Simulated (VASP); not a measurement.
# H4BrN (P-43m) in VASP: notebook

H4BrN is run at these levels: PBEsol; tasks: single point.

Everything below comes from runs of VASP 6.6.1. Logs are shortened: lines on timing, memory, paths and dates and some standing lists are left out, and cuts for length are marked.

## 1. The cell of the first run

It takes space group P-43m (No. 215, cubic). The conventional cell has a = 3.889 Å, b = 3.889 Å, c = 3.889 Å, α = 90.00°, β = 90.00°, γ = 90.00°. Within 1.4 Å of H (site symmetry 3m) lie 1 N at 1.05 Å. Within 3.2 Å of Br (site symmetry -43m) lie 16 H at 2.32 to 3.18 Å. N (site symmetry -43m) has 4 H at 1.05 Å within 1.4 Å.

## 2. Single point, PBEsol (9.81 Å³/atom)

INCAR

```
SYSTEM = H4BrN
PREC = Accurate
ENCUT = 600
EDIFF = 1E-6
ISMEAR = 0
SIGMA = 0.02
LREAL = .False.
LASPH = .True.
NELM = 120
ALGO = Normal
ISIF = 2
LWAVE = .False.
LCHARG = .True.
GGA = PS
LELF = .True.
LVHAR = .True.
NBANDS = 17
GGA_COMPAT = .False.
```

KPOINTS

```
regular mesh
0
Gamma
  6 6 6
  0 0 0
```

POSCAR

```
H4BrN
1.0
    3.8892835929      0.0000000000      0.0000000000
    0.0000000000      3.8892835929      0.0000000000
    0.0000000000      0.0000000000      3.8892835929
H Br N
4 1 1
Direct
    0.1554638346      0.1554638346      0.1554638346
    0.1554638346      0.8445361654      0.8445361654
    0.8445361654      0.8445361654      0.1554638346
    0.8445361654      0.1554638346      0.8445361654
    0.5000000000      0.5000000000      0.5000000000
    0.0000000000      0.0000000000      0.0000000000
```

Potentials or basis: VASP PAW PBE potentials, release 64 (H, Br, N).

The run is started by

```bash
> cat potpaw_PBE.64/H/POTCAR potpaw_PBE.64/Br/POTCAR potpaw_PBE.64/N/POTCAR > POTCAR
> mpirun -np 1 vasp_std > vasp.out
```

OUTCAR:

```text
SYSTEM = H4BrN
   PREC = Accurate
   ENCUT = 600
   EDIFF = 1E-6
   ISMEAR = 0
   LREAL = .False.
   LASPH = .True.
   NELM = 120
   ISIF = 2
   GGA = PS

 ion  position               nearest neighbor table
   1  0.155  0.155  0.155-   6 1.05
   2  0.155  0.845  0.845-   6 1.05
   3  0.845  0.845  0.155-   6 1.05
   4  0.845  0.155  0.845-   6 1.05
   5  0.500  0.500  0.500-
   6  0.000  0.000  0.000-   1 1.05   2 1.05   3 1.05   4 1.05

  LATTYP: Found a simple cubic cell.
 ALAT       =     3.8892835929

  Lattice vectors:

 A1 = (   3.8892835929,   0.0000000000,   0.0000000000)
 A2 = (   0.0000000000,   3.8892835929,   0.0000000000)
 A3 = (   0.0000000000,   0.0000000000,   3.8892835929)

Analysis of symmetry for initial positions (statically):
=====================================================================
 Subroutine PRICEL returns:
 Original cell was already a primitive cell.

 Routine SETGRP: Setting up the symmetry group for a
 simple cubic supercell.

 Subroutine GETGRP returns: Found 24 space group operations
 (whereof 24 operations were pure point group operations)
 out of a pool of 48 trial point group operations.

The static configuration has the point symmetry T_d .

Analysis of symmetry for dynamics (positions and initial velocities):
=====================================================================
 Subroutine PRICEL returns:
 Original cell was already a primitive cell.

 Routine SETGRP: Setting up the symmetry group for a
 simple cubic supercell.

 Subroutine GETGRP returns: Found 24 space group operations
 (whereof 24 operations were pure point group operations)
 out of a pool of 48 trial point group operations.

The dynamic configuration has the point symmetry T_d .

 Subroutine INISYM returns: Found 24 space group operations
 (whereof 24 operations are pure point group operations),
 and found     1 'primitive' translations

----------------------------------------------------------------------------------------

                                     Primitive cell

  volume of cell :      58.8314

  direct lattice vectors                    reciprocal lattice vectors
     3.889283593  0.000000000  0.000000000     0.257116761  0.000000000  0.000000000
     0.000000000  3.889283593  0.000000000     0.000000000  0.257116761  0.000000000
     0.000000000  0.000000000  3.889283593     0.000000000  0.000000000  0.257116761

  length of vectors
     3.889283593  3.889283593  3.889283593     0.257116761  0.257116761  0.257116761

  position of ions in fractional coordinates (direct lattice)
     0.155463835  0.155463835  0.155463835
     0.155463835  0.844536165  0.844536165
     0.844536165  0.844536165  0.155463835
     0.844536165  0.155463835  0.844536165
     0.500000000  0.500000000  0.500000000
     0.000000000  0.000000000  0.000000000

  ion indices of the primitive-cell ions
   primitive index   ion index
                 1           1
                 2           2
                 3           3
                 4           4
                 5           5
                 6           6

----------------------------------------------------------------------------------------

 KPOINTS: regular mesh

Automatic generation of k-mesh.
 Grid dimensions read from file:
 generate k-points for:    6    6    6

 Generating k-lattice:

  Cartesian coordinates                     Fractional coordinates (reciprocal lattice)
     0.042852793  0.000000000  0.000000000     0.166666667  0.000000000  0.000000000
     0.000000000  0.042852793  0.000000000     0.000000000  0.166666667  0.000000000
     0.000000000  0.000000000  0.042852793     0.000000000  0.000000000  0.166666667

  Length of vectors
     0.042852793  0.042852793  0.042852793

  Shift w.r.t. Gamma in fractional coordinates (k-lattice)
     0.000000000  0.000000000  0.000000000

 Subroutine IBZKPT returns following result:
 ===========================================

 Found     20 irreducible k-points:

 Following reciprocal coordinates:
            Coordinates               Weight
  0.000000  0.000000  0.000000      1.000000
  0.166667  0.000000  0.000000      6.000000
  0.333333  0.000000  0.000000      6.000000
  0.500000  0.000000  0.000000      3.000000
  0.166667  0.166667  0.000000     12.000000
  0.333333  0.166667  0.000000     24.000000
[... 12 lines left out ...]
  0.500000  0.500000  0.333333      6.000000
  0.500000  0.500000  0.500000      1.000000
   k-points           NKPTS =     20   k-points in BZ     NKDIM =     20   number of bands    NBANDS=     17
   number of dos      NEDOS =    301   number of ions     NIONS =      6
   total plane-waves  NPLWV =  32768
   dimension x,y,z NGX =    32 NGY =   32 NGZ =   32
   dimension x,y,z NGXF=    64 NGYF=   64 NGZF=   64
   ions per type =               4   1   1
   NGX,Y,Z   is equivalent  to a cutoff of  13.68, 13.68, 13.68 a.u.
   NGXF,Y,Z  is equivalent  to a cutoff of  27.36, 27.36, 27.36 a.u.
 SYSTEM =  H4BrN
   PREC   = accura    normal or accurate (medium, high low for compatibility)
   ISTART =      0    job   : 0-new  1-cont  2-samecut
   ICHARG =      2    charge: 1-file 2-atom 10-const
   ISPIN  =      1    spin polarized calculation?
   LNONCOLLINEAR =      F non collinear calculations
   LSORBIT =      F    spin-orbit coupling
   LASPH  =      T    aspherical Exc in radial PAW
   ENCUT  =  600.0 eV  44.10 Ry    6.64 a.u.   7.77  7.77  7.77*2*pi/ulx,y,z
   NELM   =    120;   NELMIN=  2; NELMDL= -5     # of ELM steps
   EDIFF  = 0.1E-05   stopping-criterion for ELM
   LREAL  =      F    real-space projection
   EDIFFG = 0.1E-04   stopping-criterion for IOM
   NSW    =      0    number of steps for IOM
   IBRION =     -1    ionic relax: 0-MD 1-quasi-New 2-CG
   NFREE  =      0    steps in history (QN), initial steepest desc. (CG)
   ISIF   =      2    stress and relaxation
   ISYM   =      2    0-nonsym 1-usesym 2-fastsym
   POTIM  = 0.5000    time-step for ionic-motion
   TEBEG  =    0.0;   TEEND  =   0.0 temperature during run
   PSTRESS=    0.0 pullay stress
   NELECT =      16.0000    total number of electrons
   NUPDOWN=      -1.0000    fix difference up-down
   EMIN   =  10.00;   EMAX   =-10.00  energy-range for DOS
   EFERMI =   0.00;   METHOD = LEGACY
   ISMEAR =     0;   SIGMA  =   0.02  broadening in eV -4-tet -1-fermi 0-gaus
   EFERMI_NEDOS =   21; number of points for ismear=-14 and -15
   IALGO  =     38    algorithm
   IMIX   =      4    mixing-type and parameters
     AMIX     =   0.40;   BMIX     =  1.00
     AMIX_MAG =   1.60;   BMIX_MAG =  1.00
  volume/ion in A,a.u.               =       9.81        66.17
  Fermi-wavevector in a.u.,A,eV,Ry     =   1.060666  2.004368 15.306715  1.125012
  Thomas-Fermi vector in A             =   2.196055
   LORBIT       =      0    0 simple, 1 ext, 2 COOP (PROOUT), +10 PAW based schemes
   GGA     = PS    functional components
   LHFCALC =     F    Hartree Fock is set to
   AEXX    =    0.0000 exact exchange contribution
   IVDW    =     0    specifies the selected vdW correction
   LEPSILON=     F    determine dielectric tensor
   LRPA    =     F    only Hartree local field effects (RPA)
 non-spin polarized calculation
 Gauss-broadening in eV      SIGMA  =   0.02
  energy-cutoff  :      600.00
  volume of cell :       58.83
 maximum number of plane-waves:      1984
 NGX is ok and might be reduce to    32
   NGX = 15   NGY = 15   NGZ = 15

 number of electron      16.0000000 magnetization

 Free energy of the ion-electron system (eV)
  ---------------------------------------------------
  ext. energy  EPLUGINS =         0.00000000
  ---------------------------------------------------
  free energy    TOTEN  =       -27.12763886 eV

  energy without entropy =      -27.12763886  energy(sigma->0) =      -27.12763886

 E-fermi :   0.0686     XC(G=0):  -8.8220

 val. band max:       -0.0252930688   @ k =   0.5000   0.5000   0.0000
 cond. band min:       4.4368223128   @ k =   0.0000   0.0000   0.0000
 fundamental gap:      4.4621153816
 Fermi energy:         0.0686413462

 k-point     1 :       0.0000    0.0000    0.0000
  band No.  band energies     occupation
      1     -17.8330      2.00000
      2     -12.8031      2.00000
      3      -7.1043      2.00000
      4      -7.1043      2.00000
      5      -7.1043      2.00000
      6      -0.0380      2.00000
[... 9 lines left out ...]
     16      15.3552      0.00000
     17      15.3552      0.00000

 k-point     2 :       0.1667    0.0000    0.0000
  band No.  band energies     occupation
      1     -17.7983      2.00000
      2     -12.8324      2.00000
      3      -7.1234      2.00000
      4      -7.0733      2.00000
      5      -7.0733      2.00000
      6      -0.7063      2.00000
[... 9 lines left out ...]
     16      14.2766      0.00000
     17      14.2769      0.00000

 k-point     3 :       0.3333    0.0000    0.0000
  band No.  band energies     occupation
      1     -17.7262      2.00000
      2     -12.8976      2.00000
      3      -7.1362      2.00000
      4      -7.0094      2.00000
      5      -7.0094      2.00000
      6      -1.7102      2.00000
[... 9 lines left out ...]
     16      12.9013      0.00000
     17      12.9013      0.00000

 k-point     4 :       0.5000    0.0000    0.0000
  band No.  band energies     occupation
      1     -17.6890      2.00000
      2     -12.9335      2.00000
      3      -7.1288      2.00000
      4      -6.9767      2.00000
      5      -6.9767      2.00000
      6      -2.1318      2.00000
[... 9 lines left out ...]
     16      12.3144      0.00000
     17      12.3144      0.00000

 k-point     5 :       0.1667    0.1667    0.0000
  band No.  band energies     occupation
      1     -17.7667      2.00000
      2     -12.8386      2.00000
      3      -7.2435      2.00000
      4      -7.0591      2.00000
      5      -6.9927      2.00000
      6      -0.9063      2.00000
[... 9 lines left out ...]
     16      13.6875      0.00000
     17      14.3677      0.00000

 k-point     6 :       0.3333    0.1667    0.0000
  band No.  band energies     occupation
      1     -17.7018      2.00000
      2     -12.8566      2.00000
      3      -7.3106      2.00000
      4      -7.0822      2.00000
      5      -6.9423      2.00000
      6      -1.5671      2.00000
[... 9 lines left out ...]
     16      12.8354      0.00000
     17      13.5563      0.00000
[... 201 lines left out ...]
 k-point    17 :       0.3333    0.3333    0.3333
  band No.  band energies     occupation
      1     -17.5935      2.00000
      2     -12.6174      2.00000
      3      -7.3513      2.00000
      4      -7.3513      2.00000
      5      -7.3062      2.00000
      6      -1.2652      2.00000
[... 9 lines left out ...]
     16      14.5039      0.00000
     17      14.5039      0.00000

 k-point    18 :       0.5000    0.3333    0.3333
  band No.  band energies     occupation
      1     -17.5736      2.00000
      2     -12.5623      2.00000
      3      -7.4774      2.00000
      4      -7.3365      2.00000
      5      -7.2933      2.00000
      6      -1.4759      2.00000
[... 9 lines left out ...]
     16      14.5231      0.00000
     17      16.6291      0.00000

 k-point    19 :       0.5000    0.5000    0.3333
  band No.  band energies     occupation
      1     -17.5555      2.00000
      2     -12.5023      2.00000
      3      -7.4608      2.00000
      4      -7.4608      2.00000
      5      -7.2579      2.00000
      6      -1.5377      2.00000
[... 9 lines left out ...]
     16      15.7792      0.00000
     17      17.7454      0.00000

 k-point    20 :       0.5000    0.5000    0.5000
  band No.  band energies     occupation
      1     -17.5383      2.00000
      2     -12.4477      2.00000
      3      -7.3942      2.00000
      4      -7.3942      2.00000
      5      -7.3942      2.00000
      6      -1.6976      2.00000
[... 9 lines left out ...]
     16      17.8955      0.00000
     17      17.9048      0.00000

------------------------ aborting loop because EDIFF is reached ----------------------------------------

  FORCE on cell =-STRESS in cart. coord.  units (eV):
  Direction    XX          YY          ZZ          XY          YZ          ZX
  --------------------------------------------------------------------------------------
  -------------------------------------------------------------------------------------
  Total        0.5708508      0.5708508      0.5708508     -0.0000000      0.0000000     -0.0000000
  in kB       15.5462049     15.5462049     15.5462049     -0.0000000      0.0000000     -0.0000000
  external PRESSURE =      15.5462049 kB  Pullay stress =       0.0000000 kB

 VOLUME and BASIS-vectors are now :
 -----------------------------------------------------------------------------
  energy-cutoff  :      600.00
  volume of cell :       58.83
      direct lattice vectors                 reciprocal lattice vectors
     3.889283593  0.000000000  0.000000000     0.257116761  0.000000000  0.000000000
     0.000000000  3.889283593  0.000000000     0.000000000  0.257116761  0.000000000
     0.000000000  0.000000000  3.889283593     0.000000000  0.000000000  0.257116761

 POSITION                                       TOTAL-FORCE (eV/Angst)
 -----------------------------------------------------------------------------------
      0.60464      0.60464      0.60464         0.009161      0.009161      0.009161
      0.60464      3.28464      3.28464         0.009161     -0.009161     -0.009161
      3.28464      3.28464      0.60464        -0.009161     -0.009161      0.009161
      3.28464      0.60464      3.28464        -0.009161      0.009161     -0.009161
      1.94464      1.94464      1.94464        -0.000000     -0.000000     -0.000000
      0.00000      0.00000      0.00000        -0.000000     -0.000000     -0.000000
 -----------------------------------------------------------------------------------
    total drift:                               -0.000000     -0.000000      0.000000

  FREE ENERGIE OF THE ION-ELECTRON SYSTEM (eV)
  ---------------------------------------------------
  free  energy   TOTEN  =       -27.1276388565 eV

  energy  without entropy=      -27.1276388565  energy(sigma->0) =      -27.12763886
```

Wall time 30 s (1 thread of Intel Xeon 8259CL, shared host); peak memory 0.18 GiB.

Results:

```
Free energy            : -27.1276 eV
Pressure               : 1.6 GPa
Largest force          : 0.016 eV/Å
Band gap on the k mesh : 4.46 eV (least direct gap 4.47 eV)
```

Forces in eV/Å, atoms in the order of the input:
```
H    0.009  0.009  0.009
H    0.009 -0.009 -0.009
H   -0.009 -0.009  0.009
H   -0.009  0.009 -0.009
Br   0.000  0.000  0.000
N    0.000  0.000  0.000
```

Caveat: the PAW data sets were made with another functional, which shifts forces and pressure a little.

(Part 1 of 3 ends here.)
